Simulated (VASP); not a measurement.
# AgPd in VASP: reference runs

Aim: a first look at AgPd with PBE, on the cell as given.

Everything below comes from runs of VASP 6.6.1. Logs are shortened: lines on timing, memory, paths and dates and some standing lists are left out, and cuts for length are marked.

**1. The cell of the first run**

The cell holds a slab with vacuum, 6 atoms: a = 2.824 Å, b = 2.824 Å, c = 26.586 Å, α = 90.00°, β = 90.00°, γ = 120.00°.

**2. Single point, PBE (the (0 0 1) slab of AgPd, cut from the database cell, not relaxed)**

The input, INCAR:

```
PREC = Accurate
ENCUT = 520
EDIFF = 1E-7
ISMEAR = -1
SIGMA = 0.05
LREAL = F
LASPH = T
NELM = 80
ALGO = Normal
ISIF = 2
LWAVE = F
LCHARG = F
LDIPOL = T
IDIPOL = 3
DIPOL = 0.5 0.5 0.500
GGA = PE
NBANDS = 40
```

The input, KPOINTS:

```
Automatic mesh
0
Gamma
  11 11 1
```

The input, POSCAR:

```
AgPd
1.0
    2.8238856325      0.0000000000      0.0000000000
   -1.4119428162      2.4455566951      0.0000000000
    0.0000000000      0.0000000000     26.5858883368
Pd Ag
3 3
Direct
    0.3333333333      0.6666666667      0.2821045475
    0.0000000000      0.0000000000      0.4564209095
    0.6666666667      0.3333333334      0.6307372715
    0.6666666667      0.3333333333      0.3692627285
    0.3333333334      0.6666666667      0.5435790905
    0.0000000000      0.0000000000      0.7178954525
```

Potentials or basis: VASP PAW PBE potentials, release 64 (Pd, Ag).

Started as:

```bash
$ cat potpaw_PBE.64/Pd/POTCAR potpaw_PBE.64/Ag/POTCAR > POTCAR
$ mpirun -np 1 vasp_std > vasp.out
```

OUTCAR:

```text
PREC = Accurate
   ENCUT = 520
   EDIFF = 1E-7
   ISMEAR = -1
   LREAL = F
   LASPH = T
   NELM = 80
   ISIF = 2
   GGA = PE

 ion  position               nearest neighbor table
   1  0.333  0.667  0.282-   4 2.83   4 2.83   4 2.83
   2  0.000  0.000  0.456-   4 2.83   5 2.83   5 2.83   4 2.83   5 2.83   4 2.83
   3  0.667  0.333  0.631-   5 2.83   6 2.83   6 2.83   5 2.83   5 2.83   6 2.83
   4  0.667  0.333  0.369-   2 2.83   1 2.83   1 2.83   2 2.83   2 2.83   1 2.83
   5  0.333  0.667  0.544-   3 2.83   2 2.83   2 2.83   3 2.83   2 2.83   3 2.83
   6  0.000  0.000  0.718-   3 2.83   3 2.83   3 2.83

  LATTYP: Found a hexagonal cell.
 ALAT       =     2.8238856325
 C/A-ratio  =     9.4146476864

  Lattice vectors:

 A1 = (   2.8238856325,   0.0000000000,   0.0000000000)
 A2 = (  -1.4119428162,   2.4455566951,   0.0000000000)
 A3 = (   0.0000000000,   0.0000000000,  26.5858883368)

Analysis of symmetry for initial positions (statically):
=====================================================================
 Subroutine PRICEL returns:
 Original cell was already a primitive cell.

 Routine SETGRP: Setting up the symmetry group for a
 hexagonal supercell.

 Subroutine GETGRP returns: Found  6 space group operations
 (whereof  6 operations were pure point group operations)
 out of a pool of 24 trial point group operations.

The static configuration has the point symmetry C_3v.

Analysis of symmetry for dynamics (positions and initial velocities):
=====================================================================
 Subroutine PRICEL returns:
 Original cell was already a primitive cell.

 Routine SETGRP: Setting up the symmetry group for a
 hexagonal supercell.

 Subroutine GETGRP returns: Found  6 space group operations
 (whereof  6 operations were pure point group operations)
 out of a pool of 24 trial point group operations.

The dynamic configuration has the point symmetry C_3v.

 Subroutine INISYM returns: Found  6 space group operations
 (whereof  6 operations are pure point group operations),
 and found     1 'primitive' translations

----------------------------------------------------------------------------------------

                                     Primitive cell

  volume of cell :     183.6014

  direct lattice vectors                    reciprocal lattice vectors
     2.823885633  0.000000000  0.000000000     0.354121990  0.204452426  0.000000000
    -1.411942816  2.445556695  0.000000000     0.000000000  0.408904853  0.000000000
     0.000000000  0.000000000 26.585888337     0.000000000  0.000000000  0.037613940

  length of vectors
     2.823885633  2.823885632 26.585888337     0.408904853  0.408904853  0.037613940

  position of ions in fractional coordinates (direct lattice)
     0.333333333  0.666666667  0.282104547
     0.000000000  0.000000000  0.456420909
     0.666666667  0.333333333  0.630737272
     0.666666667  0.333333333  0.369262728
     0.333333333  0.666666667  0.543579091
     0.000000000  0.000000000  0.717895453

  ion indices of the primitive-cell ions
   primitive index   ion index
                 1           1
                 2           2
                 3           3
                 4           4
                 5           5
                 6           6

----------------------------------------------------------------------------------------

 KPOINTS: Automatic mesh

Automatic generation of k-mesh.
 Grid dimensions read from file:
 generate k-points for:   11   11    1

 Generating k-lattice:

  Cartesian coordinates                     Fractional coordinates (reciprocal lattice)
     0.032192908  0.018586584  0.000000000     0.090909091  0.000000000  0.000000000
     0.000000000  0.037173168  0.000000000     0.000000000  0.090909091  0.000000000
     0.000000000  0.000000000  0.037613940     0.000000000  0.000000000  1.000000000

  Length of vectors
     0.037173168  0.037173168  0.037613940

  Shift w.r.t. Gamma in fractional coordinates (k-lattice)
     0.000000000  0.000000000  0.000000000

 Subroutine IBZKPT returns following result:
 ===========================================

 Found     16 irreducible k-points:

 Following reciprocal coordinates:
            Coordinates               Weight
  0.000000  0.000000  0.000000      1.000000
  0.090909 -0.000000  0.000000      6.000000
  0.181818 -0.000000  0.000000      6.000000
  0.272727 -0.000000  0.000000      6.000000
  0.363636  0.000000  0.000000      6.000000
  0.454545  0.000000  0.000000      6.000000
[... 8 lines left out ...]
  0.272727  0.272727  0.000000      6.000000
  0.363636  0.272727  0.000000      6.000000
   k-points           NKPTS =     16   k-points in BZ     NKDIM =     16   number of bands    NBANDS=     40
   number of dos      NEDOS =    301   number of ions     NIONS =      6
   total plane-waves  NPLWV = 115200
   dimension x,y,z NGX =    24 NGY =   24 NGZ =  200
   dimension x,y,z NGXF=    48 NGYF=   48 NGZF=  400
   ions per type =               3   3
   NGX,Y,Z   is equivalent  to a cutoff of  14.13, 14.13, 12.51 a.u.
   NGXF,Y,Z  is equivalent  to a cutoff of  28.26, 28.26, 25.01 a.u.
 SYSTEM =  unknown system
   PREC   = accura    normal or accurate (medium, high low for compatibility)
   ISTART =      0    job   : 0-new  1-cont  2-samecut
   ICHARG =      2    charge: 1-file 2-atom 10-const
   ISPIN  =      1    spin polarized calculation?
   LNONCOLLINEAR =      F non collinear calculations
   LSORBIT =      F    spin-orbit coupling
   LASPH  =      T    aspherical Exc in radial PAW
   ENCUT  =  520.0 eV  38.22 Ry    6.18 a.u.   5.25  5.25 49.43*2*pi/ulx,y,z
   NELM   =     80;   NELMIN=  2; NELMDL= -5     # of ELM steps
   EDIFF  = 0.1E-06   stopping-criterion for ELM
   LREAL  =      F    real-space projection
   EDIFFG = 0.1E-05   stopping-criterion for IOM
   NSW    =      0    number of steps for IOM
   IBRION =     -1    ionic relax: 0-MD 1-quasi-New 2-CG
   NFREE  =      0    steps in history (QN), initial steepest desc. (CG)
   ISIF   =      2    stress and relaxation
   ISYM   =      2    0-nonsym 1-usesym 2-fastsym
   POTIM  = 0.5000    time-step for ionic-motion
   TEBEG  =    0.0;   TEEND  =   0.0 temperature during run
   PSTRESS=    0.0 pullay stress
   NELECT =      63.0000    total number of electrons
   NUPDOWN=      -1.0000    fix difference up-down
   EMIN   =  10.00;   EMAX   =-10.00  energy-range for DOS
   EFERMI =   0.00;   METHOD = LEGACY
   ISMEAR =    -1;   SIGMA  =   0.05  broadening in eV -4-tet -1-fermi 0-gaus
   EFERMI_NEDOS =   21; number of points for ismear=-14 and -15
   IALGO  =     38    algorithm
   IMIX   =      4    mixing-type and parameters
     AMIX     =   0.40;   BMIX     =  1.00
     AMIX_MAG =   1.60;   BMIX_MAG =  1.00
  volume/ion in A,a.u.               =      30.60       206.50
  Fermi-wavevector in a.u.,A,eV,Ry     =   1.146119  2.165851 17.872457  1.313589
  Thomas-Fermi vector in A             =   2.282805
   LORBIT       =      0    0 simple, 1 ext, 2 COOP (PROOUT), +10 PAW based schemes
   GGA     = PE    functional components
   LHFCALC =     F    Hartree Fock is set to
   AEXX    =    0.0000 exact exchange contribution
   IVDW    =     0    specifies the selected vdW correction
   LEPSILON=     F    determine dielectric tensor
   LRPA    =     F    only Hartree local field effects (RPA)
 non-spin polarized calculation
  energy-cutoff  :      520.00
  volume of cell :      183.60
 maximum number of plane-waves:      4974
 NGX is ok and might be reduce to    24
   NGX = 11   NGY = 11   NGZ = 99

 dipolmoment           0.000000      0.000000      0.018677 electrons x Angstroem

 number of electron      63.0000009 magnetization

 dipolmoment           0.000000      0.000000     -0.026432 electrons x Angstroem

 Free energy of the ion-electron system (eV)
  ---------------------------------------------------
  ext. energy  EPLUGINS =         0.00000000
  ---------------------------------------------------
  free energy    TOTEN  =       -23.25651473 eV

  energy without entropy =      -23.22349269  energy(sigma->0) =      -23.24000371

 E-fermi :   2.1054     XC(G=0):  -7.2270

 val. band max:        2.0679875429   @ k =   0.3636   0.0000   0.0000
 cond. band min:       2.1415108544   @ k =   0.2727   0.0909   0.0000
 fundamental gap:      0.0735233116
 Fermi energy:         2.1054101167

 k-point     1 :       0.0000    0.0000    0.0000
  band No.  band energies     occupation
      1      -4.7760      2.00000
      2      -4.2838      2.00000
      3      -3.9257      2.00000
      4      -3.4137      2.00000
      5      -3.2220      2.00000
      6      -2.7384      2.00000
[... 32 lines left out ...]
     39       7.3285      0.00000
     40       8.2364      0.00000

 k-point     2 :       0.0909   -0.0000    0.0000
  band No.  band energies     occupation
      1      -4.5334      2.00000
      2      -4.0498      2.00000
      3      -3.7050      2.00000
      4      -3.2684      2.00000
      5      -3.0776      2.00000
      6      -2.5885      2.00000
[... 32 lines left out ...]
     39       7.5141      0.00000
     40       8.4371      0.00000

 k-point     3 :       0.1818   -0.0000    0.0000
  band No.  band energies     occupation
      1      -3.8930      2.00000
      2      -3.4787      2.00000
      3      -3.2239      2.00000
      4      -2.9548      2.00000
      5      -2.7932      2.00000
      6      -2.4028      2.00000
[... 509 lines left out ...]
  band No.  band energies     occupation
      1      -2.9635      2.00000
      2      -2.7214      2.00000
      3      -2.6881      2.00000
      4      -2.6030      2.00000
      5      -2.5422      2.00000
      6      -2.4796      2.00000
[... 32 lines left out ...]
     39       9.5212      0.00000
     40       9.6174      0.00000

 k-point    16 :       0.3636    0.2727    0.0000
  band No.  band energies     occupation
      1      -2.8907      2.00000
      2      -2.6642      2.00000
      3      -2.6213      2.00000
      4      -2.5293      2.00000
      5      -2.5228      2.00000
      6      -2.3877      2.00000
[... 32 lines left out ...]
     39       9.2530      0.00000
     40       9.3356      0.00000

------------------------ aborting loop because EDIFF is reached ----------------------------------------

 vacuum level on the upper side and lower side of the slab       (xc-potential included)        -0.445         0.270

  FORCE on cell =-STRESS in cart. coord.  units (eV):
  Direction    XX          YY          ZZ          XY          YZ          ZX
  --------------------------------------------------------------------------------------
  -------------------------------------------------------------------------------------
  Total        0.2644318      0.2644318      1.3856376      0.0000000      0.0000000     -0.0000000
  in kB        2.3075349      2.3075349     12.0916128      0.0000000      0.0000000     -0.0000000
  external PRESSURE =       5.5688942 kB  Pullay stress =       0.0000000 kB

 VOLUME and BASIS-vectors are now :
 -----------------------------------------------------------------------------
  energy-cutoff  :      520.00
  volume of cell :      183.60
      direct lattice vectors                 reciprocal lattice vectors
     2.823885633  0.000000000  0.000000000     0.354121990  0.204452426  0.000000000
    -1.411942816  2.445556695  0.000000000     0.000000000  0.408904853  0.000000000
     0.000000000  0.000000000 26.585888337     0.000000000  0.000000000  0.037613940

 POSITION                                       TOTAL-FORCE (eV/Angst)
 -----------------------------------------------------------------------------------
     -0.00000      1.63037      7.50000         0.000000      0.000000     -0.063881
      0.00000      0.00000     12.13436         0.000000     -0.000000      0.044474
      1.41194      0.81519     16.76871        -0.000000     -0.000000      0.060403
      1.41194      0.81519      9.81718         0.000000     -0.000000     -0.100947
      0.00000      1.63037     14.45153        -0.000000     -0.000000     -0.046880
      0.00000      0.00000     19.08589         0.000000     -0.000000      0.106832
 -----------------------------------------------------------------------------------
    total drift:                                0.000000     -0.000000      0.000116

  FREE ENERGIE OF THE ION-ELECTRON SYSTEM (eV)
  ---------------------------------------------------
  free  energy   TOTEN  =       -23.2565147349 eV

  energy  without entropy=      -23.2234926890  energy(sigma->0) =      -23.24000371

 vacuum level on the upper side and lower side of the slab         6.675         7.397
```

Wall time 2.1 min (1 thread of Intel Xeon 6975P-C (Granite Rapids), shared host); peak memory 0.37 GiB.

What came out:

```
Free energy            : -23.2565 eV
Largest force          : 0.107 eV/Å
Band gap on the k mesh : none (metal or under the smearing width)
```

Forces in eV/Å, atoms in the order of the input:
```
Pd   0.000  0.000 -0.064
Pd   0.000  0.000  0.044
Pd   0.000  0.000  0.060
Ag   0.000  0.000 -0.101
Ag   0.000  0.000 -0.047
Ag   0.000  0.000  0.107
```
